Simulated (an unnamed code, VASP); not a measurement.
**GaCuSe2 in two plane-wave programs**

Wanted: the spread between two codes on one cell, functional and k mesh. The cell is taken from a series of runs on this material, whose earlier steps may have relaxed, scaled, displaced or heated it; both programs get it as it stands.

Method: plane waves, with VASP 6.6.1 beside it; PBE, in the unnamed code.

**1. Starting point**

The structure is tetragonal, space group I-42d (No. 122). Conventional cell: a = 5.394 Å, b = 5.394 Å, c = 10.585 Å, α = 90.00°, β = 90.00°, γ = 90.00°. Ga has 4 Se at 2.35 Å nearest. Cu has 4 Se at 2.30 Å nearest. Nearest to Se lie 2 Cu at 2.30 Å and 2 Ga at 2.35 Å. Farther neighbours and most contacts between anions are not listed.

**2. VASP: single point, PBE, pair 1**

With cell and atoms fixed, the geometry can't cause a difference; cores, projectors, grids and the points listed under the comparison can.

Lines of VASP's logs that name or quote its potential files are left out.

The input, INCAR:

```
SYSTEM = GaCuSe2
PREC = Accurate
ENCUT = 600
EDIFF = 1E-06
NELM = 120
ISMEAR = -1
SIGMA = 0.02
LREAL = .FALSE.
ALGO = Normal
GGA = PE
NBANDS = 44
LASPH = .TRUE.
LORBIT = 11
LWAVE = .FALSE.
LCHARG = .FALSE.
ISIF = 2
GGA_COMPAT = .FALSE.
EFERMI = MIDGAP
KPAR = 2
```

The input, POSCAR:

```
GaCuSe2
1.0
   -2.6971680000      2.6971680000      5.2924800000
    2.6971680000     -2.6971680000      5.2924800000
    2.6971680000      2.6971680000     -5.2924800000
Ga Cu Se
2 2 4
Direct
    0.5000000000      0.5000000000      0.0000000000
    0.2500000000      0.7500000000      0.5000000000
    1.0000000000      0.0000000000      0.0000000000
    0.7500000000      0.2500000000      0.5000000000
    0.3750000000      0.3666573887      0.4916573887
    0.6333426113      0.1250000000      0.0083426113
    0.8750000000      0.8833426113      0.5083426113
    0.1166573887      0.6250000000      0.9916573887
```

The input, KPOINTS:

```
Automatic mesh
0
Gamma
6 6 6
0 0 0
```

PAW data sets: Ga_d, Cu and Se (PBE family, release 64).

On the command line:

```
$ mpirun -np 2 vasp_std
```

Numbers of over 12 decimals in the logs are rounded to 6 here.

What it wrote:

```text
[banner, memory and clock lines left out]
running    2 mpi-ranks, on    1 nodes
 distrk:  each k-point on    1 cores,    2 groups
 distr:  one band on    1 cores,    1 groups

 POSCAR found type information on POSCAR GaCuSe
 POSCAR found :  3 types and       8 ions
 LDA part: xc-table for (Slater+PW92), standard interpolation
 POSCAR, INCAR and KPOINTS ok, starting setup
 FFT: planning ... GRIDC
 FFT: planning ... GRID_SOFT
 FFT: planning ... GRID
 WAVECAR not read
 entering main loop
       N       E                     dE             d eps       ncg     rms          rms(c)
DAV:   1     0.766685324049E+03    0.76669E+03   -0.34614E+04  2688   0.250E+03
DAV:   2     0.114024134033E+03   -0.65266E+03   -0.63383E+03  2672   0.626E+02
DAV:   3    -0.207090010404E+02   -0.13473E+03   -0.13022E+03  3124   0.231E+02
DAV:   4    -0.315916053515E+02   -0.10883E+02   -0.10749E+02  3736   0.645E+01
DAV:   5    -0.319256551259E+02   -0.33405E+00   -0.33304E+00  3720   0.123E+01    0.133E+01
DAV:   6    -0.318315559203E+02    0.94099E-01   -0.35193E+01  3616   0.100E+02    0.933E+00
DAV:   7    -0.299328381977E+02    0.18987E+01   -0.88361E+00  3496   0.741E+01    0.399E+00
DAV:   8    -0.301561948962E+02   -0.22336E+00   -0.34473E+00  4032   0.221E+01    0.316E+00
DAV:   9    -0.300361749624E+02    0.12002E+00   -0.98591E-01  3708   0.191E+01    0.494E-01
DAV:  10    -0.300391980886E+02   -0.30231E-02   -0.65043E-02  4060   0.417E+00    0.173E-01
DAV:  11    -0.300402093446E+02   -0.10113E-02   -0.11926E-02  3988   0.152E+00    0.138E-01
DAV:  12    -0.300398800785E+02    0.32927E-03   -0.18539E-03  3748   0.946E-01    0.272E-02
DAV:  13    -0.300399016461E+02   -0.21568E-04   -0.21864E-04  3680   0.114E-01    0.187E-02
DAV:  14    -0.300399083648E+02   -0.67187E-05   -0.73300E-05  3688   0.156E-01    0.119E-02
DAV:  15    -0.300399053200E+02    0.30448E-05   -0.19979E-05  3408   0.103E-01    0.410E-03
DAV:  16    -0.300399060417E+02   -0.72178E-06   -0.44306E-06  2496   0.159E-02
   1 F= -.30039906E+02 E0= -.30039906E+02  d E =-.955579E-10
```

Hardware: 2 MPI ranks of Intel Xeon 6975P-C (Granite Rapids), shared host.

Parts of OUTCAR (step 2):

```text
ion  position               nearest neighbor table
   1  0.500  0.500  0.000-   8 2.35   6 2.35   7 2.35   5 2.35
   2  0.250  0.750  0.500-   5 2.35   6 2.35   7 2.35   8 2.35
   3  0.000  0.000  0.000-   5 2.30   7 2.30   8 2.30   6 2.30
   4  0.750  0.250  0.500-   5 2.30   6 2.30   8 2.30   7 2.30
   5  0.375  0.367  0.492-   3 2.30   4 2.30   2 2.35   1 2.35
   6  0.633  0.125  0.008-   4 2.30   3 2.30   1 2.35   2 2.35
   7  0.875  0.883  0.508-   3 2.30   4 2.30   2 2.35   1 2.35
   8  0.117  0.625  0.992-   3 2.30   4 2.30   1 2.35   2 2.35

  LATTYP: Found a body centered tetragonal cell.
 ALAT       =     5.3943360000
 C/A-ratio  =     1.9622359453

 Subroutine GETGRP returns: Found  8 space group operations
 (whereof  4 operations were pure point group operations)

The static configuration has the point symmetry S_4 .
 The point group associated with its full space group is D_2d.

 Found     30 irreducible k-points:

   k-points           NKPTS =     30   k-points in BZ     NKDIM =     30   number of bands    NBANDS=     44

   dimension x,y,z NGX =    54 NGY =   54 NGZ =   54
   dimension x,y,z NGXF=   108 NGYF=  108 NGZF=  108

   ENCUT  =  600.0 eV  44.10 Ry    6.64 a.u.  13.03 13.03 13.03*2*pi/ulx,y,z

   NELECT =      72.0000    total number of electrons

 k-points in reciprocal lattice and weights: Automatic mesh
   0.00000000  0.00000000  0.00000000       0.005
   0.16666667 -0.00000000  0.00000000       0.037
   0.33333333  0.00000000 -0.00000000       0.037
   0.50000000 -0.00000000  0.00000000       0.019
   0.16666667  0.16666667  0.00000000       0.037
   0.33333333  0.16666667  0.00000000       0.074
   0.50000000  0.16666667  0.00000000       0.074
  -0.33333333  0.16666667 -0.00000000       0.074
  -0.16666667  0.16666667  0.00000000       0.019
[...]
-0.33333333 -0.33333333  0.33333333       0.009
   0.50000000  0.50000000  0.50000000       0.005

 average (electrostatic) potential at core
       1 -65.8087       2 -65.8087       3 -65.7321       4 -65.7321       5 -53.6268
       6 -53.6268       7 -53.6268       8 -53.6268

 E-fermi :   5.7463

 k-point     1 :       0.0000    0.0000    0.0000
  band No.  band energies     occupation
    ...
     32       3.1325      2.00000
     33       3.2732      2.00000
     34       5.2558      2.00000
     35       5.2558      2.00000
     36       5.3838      2.00000
     37       6.1088      0.00000
     38       6.9864      0.00000
     39       7.5292      0.00000
     40       9.3891      0.00000
     41       9.3891      0.00000
    ...

 k-point     2 :       0.1667   -0.0000    0.0000
  band No.  band energies     occupation
    ...
     32       3.3265      2.00000
     33       3.3731      2.00000
     34       4.4204      2.00000
     35       4.9220      2.00000
     36       5.2076      2.00000
     37       7.0111      0.00000
     38       7.4678      0.00000
     39       7.8937      0.00000
     40       8.9219      0.00000
     41       9.1110      0.00000
    ...

 k-point     3 :       0.3333    0.0000   -0.0000
  band No.  band energies     occupation
    ...
     32       3.4110      2.00000
     33       3.5544      2.00000
     34       3.9338      2.00000
     35       4.2428      2.00000
     36       4.8617      2.00000
     37       7.6755      0.00000
     38       8.0156      0.00000
     39       8.6589      0.00000
     40       8.8357      0.00000
     41       9.0451      0.00000
    ...

  Total       14.0796264     14.0796264     14.3624929      0.0000000      0.0000000      0.0000000
  in kB      146.4760092    146.4760092    149.4187829      0.0000000      0.0000000      0.0000000
  external PRESSURE =     147.4569338 kB  Pullay stress =       0.0000000 kB

  energy-cutoff  :      600.00
  volume of cell :      154.01
      direct lattice vectors                 reciprocal lattice vectors
    -2.697168000  2.697168000  5.292480000     0.000000000  0.185379628  0.094473668
     2.697168000 -2.697168000  5.292480000     0.185379628  0.000000000  0.094473668
     2.697168000  2.697168000 -5.292480000     0.185379628  0.185379628  0.000000000

 POSITION                                       TOTAL-FORCE (eV/Angst)
 -----------------------------------------------------------------------------------
      0.00000      0.00000      5.29248        -0.000000     -0.000000      0.000000
      2.69717     -0.00000      2.64624        -0.000000      0.000000      0.000000
      0.00000      0.00000      0.00000        -0.000000     -0.000000     -0.000000
     -0.00000      2.69717      2.64624        -0.000000      0.000000      0.000000
      1.30358      1.34858      1.32312         0.018026     -0.000000      0.000000
     -1.34858      1.39359      3.96936        -0.000000     -0.018026     -0.000000
      1.39359      1.34858      6.61560        -0.018026      0.000000     -0.000000
      4.04575      1.30358     -1.32312        -0.000000      0.018026      0.000000
 -----------------------------------------------------------------------------------
    total drift:                               -0.000004     -0.000004     -0.000004

  FREE ENERGIE OF THE ION-ELECTRON SYSTEM (eV)
  ---------------------------------------------------
  free  energy   TOTEN  =       -30.0399060417 eV

  energy  without entropy=      -30.0399060417  energy(sigma->0) =      -30.03990604

 total charge
# of ion       s       p       d       tot
------------------------------------------
    1        0.878   0.839  10.053  11.770
    2        0.878   0.839  10.053  11.770
    3        0.423   0.461   9.275  10.159
    4        0.423   0.461   9.275  10.159
    5        1.441   2.467   0.070   3.978
    6        1.441   2.467   0.070   3.978
    7        1.441   2.467   0.070   3.978
    8        1.441   2.467   0.070   3.978
--------------------------------------------------
tot          8.365  12.466  38.938  59.770

[... 3 further parts left out ...]
```

This run has no spin polarisation, so a moment on Cu, if there is one, isn't seen.

**3. The unnamed code: single point, PBE, pair 1**

The unnamed code runs on its PAW soft_1 files.

The same cell, functional, mesh and smearing now go to the unnamed code, which takes its cutoff from its data sets.

The input, input.yaml:

```yaml
crystal:
  lattice:
    - [-2.697168, 2.697168, 5.29248]
    - [2.697168, -2.697168, 5.29248]
    - [2.697168, 2.697168, -5.29248]
  atoms:
    - { symbol: Ga, position: [0.5, 0.5, 0.0] }
    - { symbol: Ga, position: [0.25, 0.75, 0.5] }
    - { symbol: Cu, position: [0.0, 0.0, 0.0] }
    - { symbol: Cu, position: [0.75, 0.25, 0.5] }
    - { symbol: Se, position: [0.375, 0.3666573887, 0.4916573887] }
    - { symbol: Se, position: [0.6333426113, 0.125, 1.0083426113] }
    - { symbol: Se, position: [0.875, 0.8833426113, 0.5083426113] }
    - { symbol: Se, position: [0.1166573887, 0.625, -0.0083426113] }
kpoints:
  mp_grid: { grid: [6, 6, 6] }
  band_path:
    path:
      - [0.0, 0.0, 0.0]
      - [0.0, 0.0, 0.5]
      - [0.25, 0.25, 0.25]
      - [0.0, 0.5, 0.0]
      - [0.5, 0.5, -0.5]
      - [0.31492883, 0.68507117, -0.31492883]
      - [-0.31492883, 0.31492883, 0.31492883]
      - [-0.12985765, 0.12985765, 0.5]
    npoints: 1
hamiltonian:
  xc: pbe
  pseudopotentials: { kind: paw, paw: { folder: soft_1 } }
scf:
  occupations: { method: fermi_dirac, width: 0.02 }
  n_extra_bands: 6
output:
  eigenvalues: true
  forces: true
  stress: true
```

On the command line:

```
$ dft run input.yaml --threads 2 --pin off --max-ram 92160MiB --backend cuda --events-out ev --progress --plain --runs-dir out --devices 1 --max-vram 13GiB
```

What it wrote:

```text
scf.n_extra_bands = 6 over 64 filled bands (N_el = 128.0): the run solves 70 bands
GPUs: using 1 of 1 available (devices: 1).
Engine: dft, x86_64-unknown-linux-gnu
Pseudopotentials: kind: paw
Pseudopotential: Ga, paw, valence charge 13, recommended cutoff 420 eV (normal), soft_1/Ga.paw
Pseudopotential: Cu, paw, valence charge 19, recommended cutoff 420 eV (normal), soft_1/Cu.paw
Pseudopotential: Se, paw, valence charge 16, recommended cutoff 420 eV (normal), soft_1/Se.paw
Functional definition: PBE
  parameter kappa = 0.804
  parameter beta = 0.066725
  exchange = pbe_x(kappa = kappa, mu = beta*pi^2/3)
  correlation = pbe_c(beta = beta)
device memory: the entry about to start is reckoned to put 4.1 GiB on a device that reports 48.0 GiB free (of which the cap on the GPU budget leaves the run 13.0 GiB)
GPU FFT provider: cuFFT
GPU libraries: cuBLAS 13.8.2, cuFFT 12.4.0, cuSOLVER 12.3.4
Crystal: 8 atoms, lattice volume = 154.005 Å³
Basis set: ecut = 420 eV, 2985 PW (Γ), exchange–correlation on 90×90×90 points (8 copies of the dense FFT grid, shifted against one another)
Bands: 70, of which v1, the nominal top of the filled ones, is band 64 counted from 1 (63 counted from 0)
Symmetry: 8 space group operations
Space group: I-42d (ITA 122), of the structure as read, at distance tolerance 5.4e-5 Å
k-points: 30 of 216 (time reversal used)
Non-local potential: Ga, projectors of the file, l = 0: 2, l = 1: 2, l = 2: 3, l = 3: 1
Non-local potential: Cu, projectors of the file, l = 0: 3, l = 1: 2, l = 2: 3, l = 3: 1
Non-local potential: Se, projectors of the file, l = 0: 2, l = 1: 2, l = 2: 3, l = 3: 1
PAW form: soft (Blöchl's): semilocal exchange-correlation on the pseudo side does not see the compensation charge
PAW one-centre angular grid: Ga, 590 points (default); XC on 64 Gauss nodes
PAW one-centre angular grid: Cu, 590 points (default); XC on 64 Gauss nodes
PAW one-centre angular grid: Se, 590 points (default); XC on 64 Gauss nodes
Initial density: superposition of atomic densities (chi_scale 0.1, normalization cell, long waves kept (reshape's long-wave potential 0.00 eV rms))
Initial wavefunctions: pseudopotential atomic-orbital guess
GPU buffer pool allocated for 91125 grid points (all kernels)
GPU transforms: local potential and band sums: pruned to the plane-wave sphere, on 45×45×45
Functional: x = pbe(κ = 0.804, μ = 0.219515), c = pbe(β = 0.066725)
SCF iter   1: F=—  HF=-42696.435803 eV  |F-HF|=—  |Δ(HF+E_count)|=         —  Δρ=5.51e-2  dr2=3.18e0  ethr=3.10e-3  ⟨swp⟩=5.6  Hψ=7295  notcnv=0
preconditioner: auto → Resta (q_TF=auto, 2.645 Å⁻¹)  ε∞=5.6  [insulator: Δε(μ)=0.929 eV  Ē_g=11.894 eV  σ=0.020 eV  W_gap=1.00  n_scr=44 (ndim 8)  ℏωp=25.4 eV  f_vac=0.017  D(μ)=0.00/eV (n_scr^D=0)  ε∞_Penn≈5.6]
SCF iter   2: F=—  HF=-42695.822285 eV  |F-HF|=—  |Δ(HF+E_count)|=   6.14e-1  Δρ=3.85e-2  dr2=1.24e0  ethr=2.48e-3  ⟨swp⟩=2.5  Hψ=3756  notcnv=0  defer=49
SCF iter   3: F=—  HF=-42695.769411 eV  |F-HF|=—  |Δ(HF+E_count)|=   5.29e-2  Δρ=2.72e-2  dr2=8.29e-1  ethr=9.70e-4  ⟨swp⟩=2.0  Hψ=4631  notcnv=0  defer=49
SCF iter   4: F=—  HF=-42695.547977 eV  |F-HF|=—  |Δ(HF+E_count)|=   2.21e-1  Δρ=1.05e-2  dr2=1.07e-1  ethr=6.47e-4  ⟨swp⟩=2.6  Hψ=4068  notcnv=0  defer=49
SCF iter   5: F=—  HF=-42695.544472 eV  |F-HF|=—  |Δ(HF+E_count)|=   3.51e-3  Δρ=3.38e-3  dr2=1.19e-2  ethr=8.33e-5  ⟨swp⟩=2.1  Hψ=3794  notcnv=0  defer=48
SCF iter   6: F=—  HF=-42695.543916 eV  |F-HF|=—  |Δ(HF+E_count)|=   5.56e-4  Δρ=1.29e-3  dr2=2.98e-3  ethr=9.27e-6  ⟨swp⟩=2.0  Hψ=3264  notcnv=0  defer=48
SCF iter   7: F=—  HF=-42695.545776 eV  |F-HF|=—  |Δ(HF+E_count)|=   1.86e-3  Δρ=4.81e-4  dr2=3.17e-4  ethr=2.33e-6  ⟨swp⟩=3.0  Hψ=3864  notcnv=0  defer=48
SCF iter   8: F=—  HF=-42695.545075 eV  |F-HF|=—  |Δ(HF+E_count)|=   7.01e-4  Δρ=3.07e-4  dr2=7.21e-5  ethr=2.48e-7  ⟨swp⟩=2.0  Hψ=3732  notcnv=0  defer=48
SCF iter   9: F=—  HF=-42695.545514 eV  |F-HF|=—  |Δ(HF+E_count)|=   4.40e-4  Δρ=5.09e-5  dr2=2.86e-6  ethr=5.64e-8  ⟨swp⟩=2.0  Hψ=2705  notcnv=0  defer=48
SCF iter  10: F=—  HF=-42695.545522 eV  |F-HF|=—  |Δ(HF+E_count)|=   7.48e-6  Δρ=2.96e-5  dr2=7.51e-7  ethr=2.23e-9  ⟨swp⟩=2.0  Hψ=2922  notcnv=0  defer=48
SCF iter  11: F=-42695.545522 eV  HF=-42695.545522 eV  |F-HF|=3.08e-8  |Δ(HF+E_count)|=   3.30e-7  Δρ=5.93e-6  dr2=3.13e-8  ethr=7.81e-11  ⟨swp⟩=8.1  Hψ=9974  notcnv=0
SCF 1 converged in 11 iterations: F = -42695.545522 eV  dr2 = 3.13e-8
  greatest PAW one-centre occupation: 1.000 electrons in one spin orbital (limit 2), on the Se atom at site 6 (counted from 0), in its partial waves of l = 2
device memory: the entry about to start is reckoned to put 2.6 GiB on a device that reports 57.1 GiB free (of which the cap on the GPU budget leaves the run 13.0 GiB)
NSCF: frozen V_eff on 8 k-points
SCF converged after 11 iterations
Free energy (F): -42695.545522 eV
Harris-Foulkes:  -42695.545522 eV  (|F-HF|=3.08e-8)
Internal energy: -42695.545522 eV  (E = F + TS)
E sigma→0 (E₀):  -42695.545522 eV
Fermi energy:    10.818540 eV
--- Per-component energies (eV) ---
  E_band       = -2465.158201
  E_kinetic    = 1205.560171
  E_local      = -24756.613469  (includes V_loc(G=0)·N_el)
  E_nonlocal   = 187.364664
  E_hartree    = 12309.909779
  E_xc         = -611.222323
  E_vxc        = -660.066292  (∫ρ·V_xc dr)
  E_paw        = -16140.450838  (= ΣΔE_a)
  E_vpaw       = -3061.198768  (= ΣTr[D̂ρ^β])
  E_aug_tail   = 0.000087  (compensation charges beyond the density's cutoff)
  E_ewald      = -14890.093593
  E_smearing   = -0.000000  (= −TS)
  E_closure    = -0.000000  (closes the sum)
  Σ components = -42695.545522   (vs F -42695.545522, Δ=0.00e0)
--- Forces (eV/Å), atoms counted from 1 ---
  atom   1  Ga    -0.00000000    -0.00000000    -0.00000000
  atom   2  Ga    -0.00000000    -0.00000000    -0.00000000
  atom   3  Cu    -0.00000000    -0.00000000    -0.00000000
  atom   4  Cu    -0.00000000    -0.00000000     0.00000000
  atom   5  Se     0.00004971     0.00000000     0.00000000
  atom   6  Se    -0.00000000    -0.00004971     0.00000000
  atom   7  Se    -0.00004971     0.00000000    -0.00000000
  atom   8  Se    -0.00000000     0.00004971    -0.00000000
  max |Σ_I F_I| component: 3.21e-17 eV/Å
--- Stress (GPa, compression-positive) ---
       14.392767       0.000000      -0.000000
        0.000000      14.392767       0.000000
       -0.000000       0.000000      14.702722
  P = ⅓ Tr σ = 14.4961 GPa (144.961 kbar)
--- Band table (eV; the first three rows and the last of 30) ---
  k-point 0: bands = [... 60 lower, 8.3668, 10.3382, 10.3382, 10.4676, 11.1694, 12.0626, 12.6063, 14.4648, ... 2 higher]
  k-point 1: bands = [... 60 lower, 8.5783, 9.1771, 9.9538, 10.2381, 12.2374, 12.4519, 13.5753, 14.3415, ... 2 higher]
  k-point 2: bands = [... 60 lower, 8.8809, 8.9282, 9.4955, 9.9739, 12.5340, 12.6003, 13.5411, 14.2911, ... 2 higher]
  k-point 29: bands = [... 60 lower, 8.8395, 8.8395, 9.2024, 9.2024, 12.1632, 12.1632, 12.2793, 12.2793, ... 2 higher]
```

It took 7.5 s on 1 × NVIDIA H100 80GB HBM3 (shared by up to 6 runs) with 2 threads of AMD EPYC 7R13 (Zen 3), shared host; peak memory 1 GiB.

Reading the cycles: dr2 is the Hartree energy of the density residual (eV), the measure of convergence; HF is the Harris–Foulkes estimate of the energy, which meets the free energy F at convergence.

**4. Side by side**

Known differences besides the potentials themselves: the data sets hold 128 valence electrons in the unnamed code (on its PAW soft_1 files) and 72 in VASP; the cutoff is 420 eV in the unnamed code and 600 eV in VASP. Total energies have different zeros and are not compared.

Compared:

```csv
quantity,unnamed code,VASP,difference
pressure (GPa),14.50,14.75,-0.25
gap on the k mesh (eV),0.702,0.725,-0.023
```

The largest component of a force difference here is 18 meV/Å. A gap on the mesh is an upper bound, since the band edges may lie between its points.

**5. The unnamed code: single point, PBE, pair 2**

With cell and atoms fixed, the geometry can't cause a difference; cores, projectors, grids and the points listed under the comparison can. The cell compared in this pair holds 172.33 Å³, against 154.01 Å³ for the pair before.

The cell is taken from a series of runs on this material, whose earlier steps may have relaxed, scaled, displaced or heated it; both programs get it as it stands.

input.yaml, the sections that differ from step 3:

```yaml
crystal:
  lattice:
    - [-2.79550225, 2.79550225, 5.513]
    - [2.79550225, -2.79550225, 5.513]
    - [2.79550225, 2.79550225, -5.513]
  atoms:
    - { symbol: Ga, position: [0.5, 0.5, 0.0] }
    - { symbol: Ga, position: [0.25, 0.75, 0.5] }
    - { symbol: Cu, position: [0.0, 0.0, 0.0] }
    - { symbol: Cu, position: [0.75, 0.25, 0.5] }
    - { symbol: Se, position: [0.375, 0.368175393, 0.493175393] }
    - { symbol: Se, position: [0.631824607, 0.125, 1.006824607] }
    - { symbol: Se, position: [0.875, 0.881824607, 0.506824607] }
    - { symbol: Se, position: [0.118175393, 0.625, -0.006824607] }
output:
  eigenvalues: true
  forces: true
  stress: true
  write_density: true
  write_potential: true
  elf: true
  volumetric_format: npy
# kpoints, hamiltonian, scf: as in step 3
```

What it wrote:

```text
[...]
GPUs: using 1 of 1 available (devices: 1).
[...]
GPU FFT provider: cuFFT
GPU libraries: cuBLAS 13.8.2, cuFFT 12.4.0, cuSOLVER 12.3.4
Crystal: 8 atoms, lattice volume = 172.333 Å³
Basis set: ecut = 420 eV, 3387 PW (Γ), exchange–correlation on 96×96×96 points (8 copies of the dense FFT grid, shifted against one another)
[...]
k-point 0: bands = [... 60 lower, 7.0533, 8.6073, 8.6073, 8.7206, 8.9090, 10.5639, 10.8334, 12.6544, ... 2 higher]
  k-point 1: bands = [... 60 lower, 7.1971, 7.5501, 8.3359, 8.5316, 10.0350, 10.7954, 11.6741, 12.4253, ... 2 higher]
  k-point 2: bands = [... 60 lower, 7.4116, 7.4550, 7.9751, 8.3395, 10.3961, 10.5782, 11.8125, 12.2116, ... 2 higher]
  k-point 29: bands = [... 60 lower, 7.4273, 7.4273, 7.7407, 7.7407, 10.4643, 10.4643, 10.6008, 10.6008, ... 2 higher]
[key lines of the parts left out:]
SCF converged after 12 iterations
Free energy (F): -42696.506262 eV
Fermi energy:    8.814986 eV
P = ⅓ Tr σ = 3.3882 GPa (33.882 kbar)
```

It took 9.4 s on 1 × NVIDIA H100 80GB HBM3 (shared by up to 6 runs) with 2 threads of AMD EPYC 7R13 (Zen 3), shared host; peak memory 1.1 GiB.

(Part 1 of 2 ends here.)

[Lines on the potential files, build, host, timing and source positions are cut from VASP's logs without a mark.]

[Logs are printed without paths, hosts, clocks, repeated set-up lines and the standing remarks that a program may print on its own settings, such as how far it seeks lower states.]

[Hosts, paths, dates, database ids (printed as entryN), source tags and the programs' standing remarks are cut or masked in the printed files.]

[VASP runs that did not converge can be left out without a line of their own.]
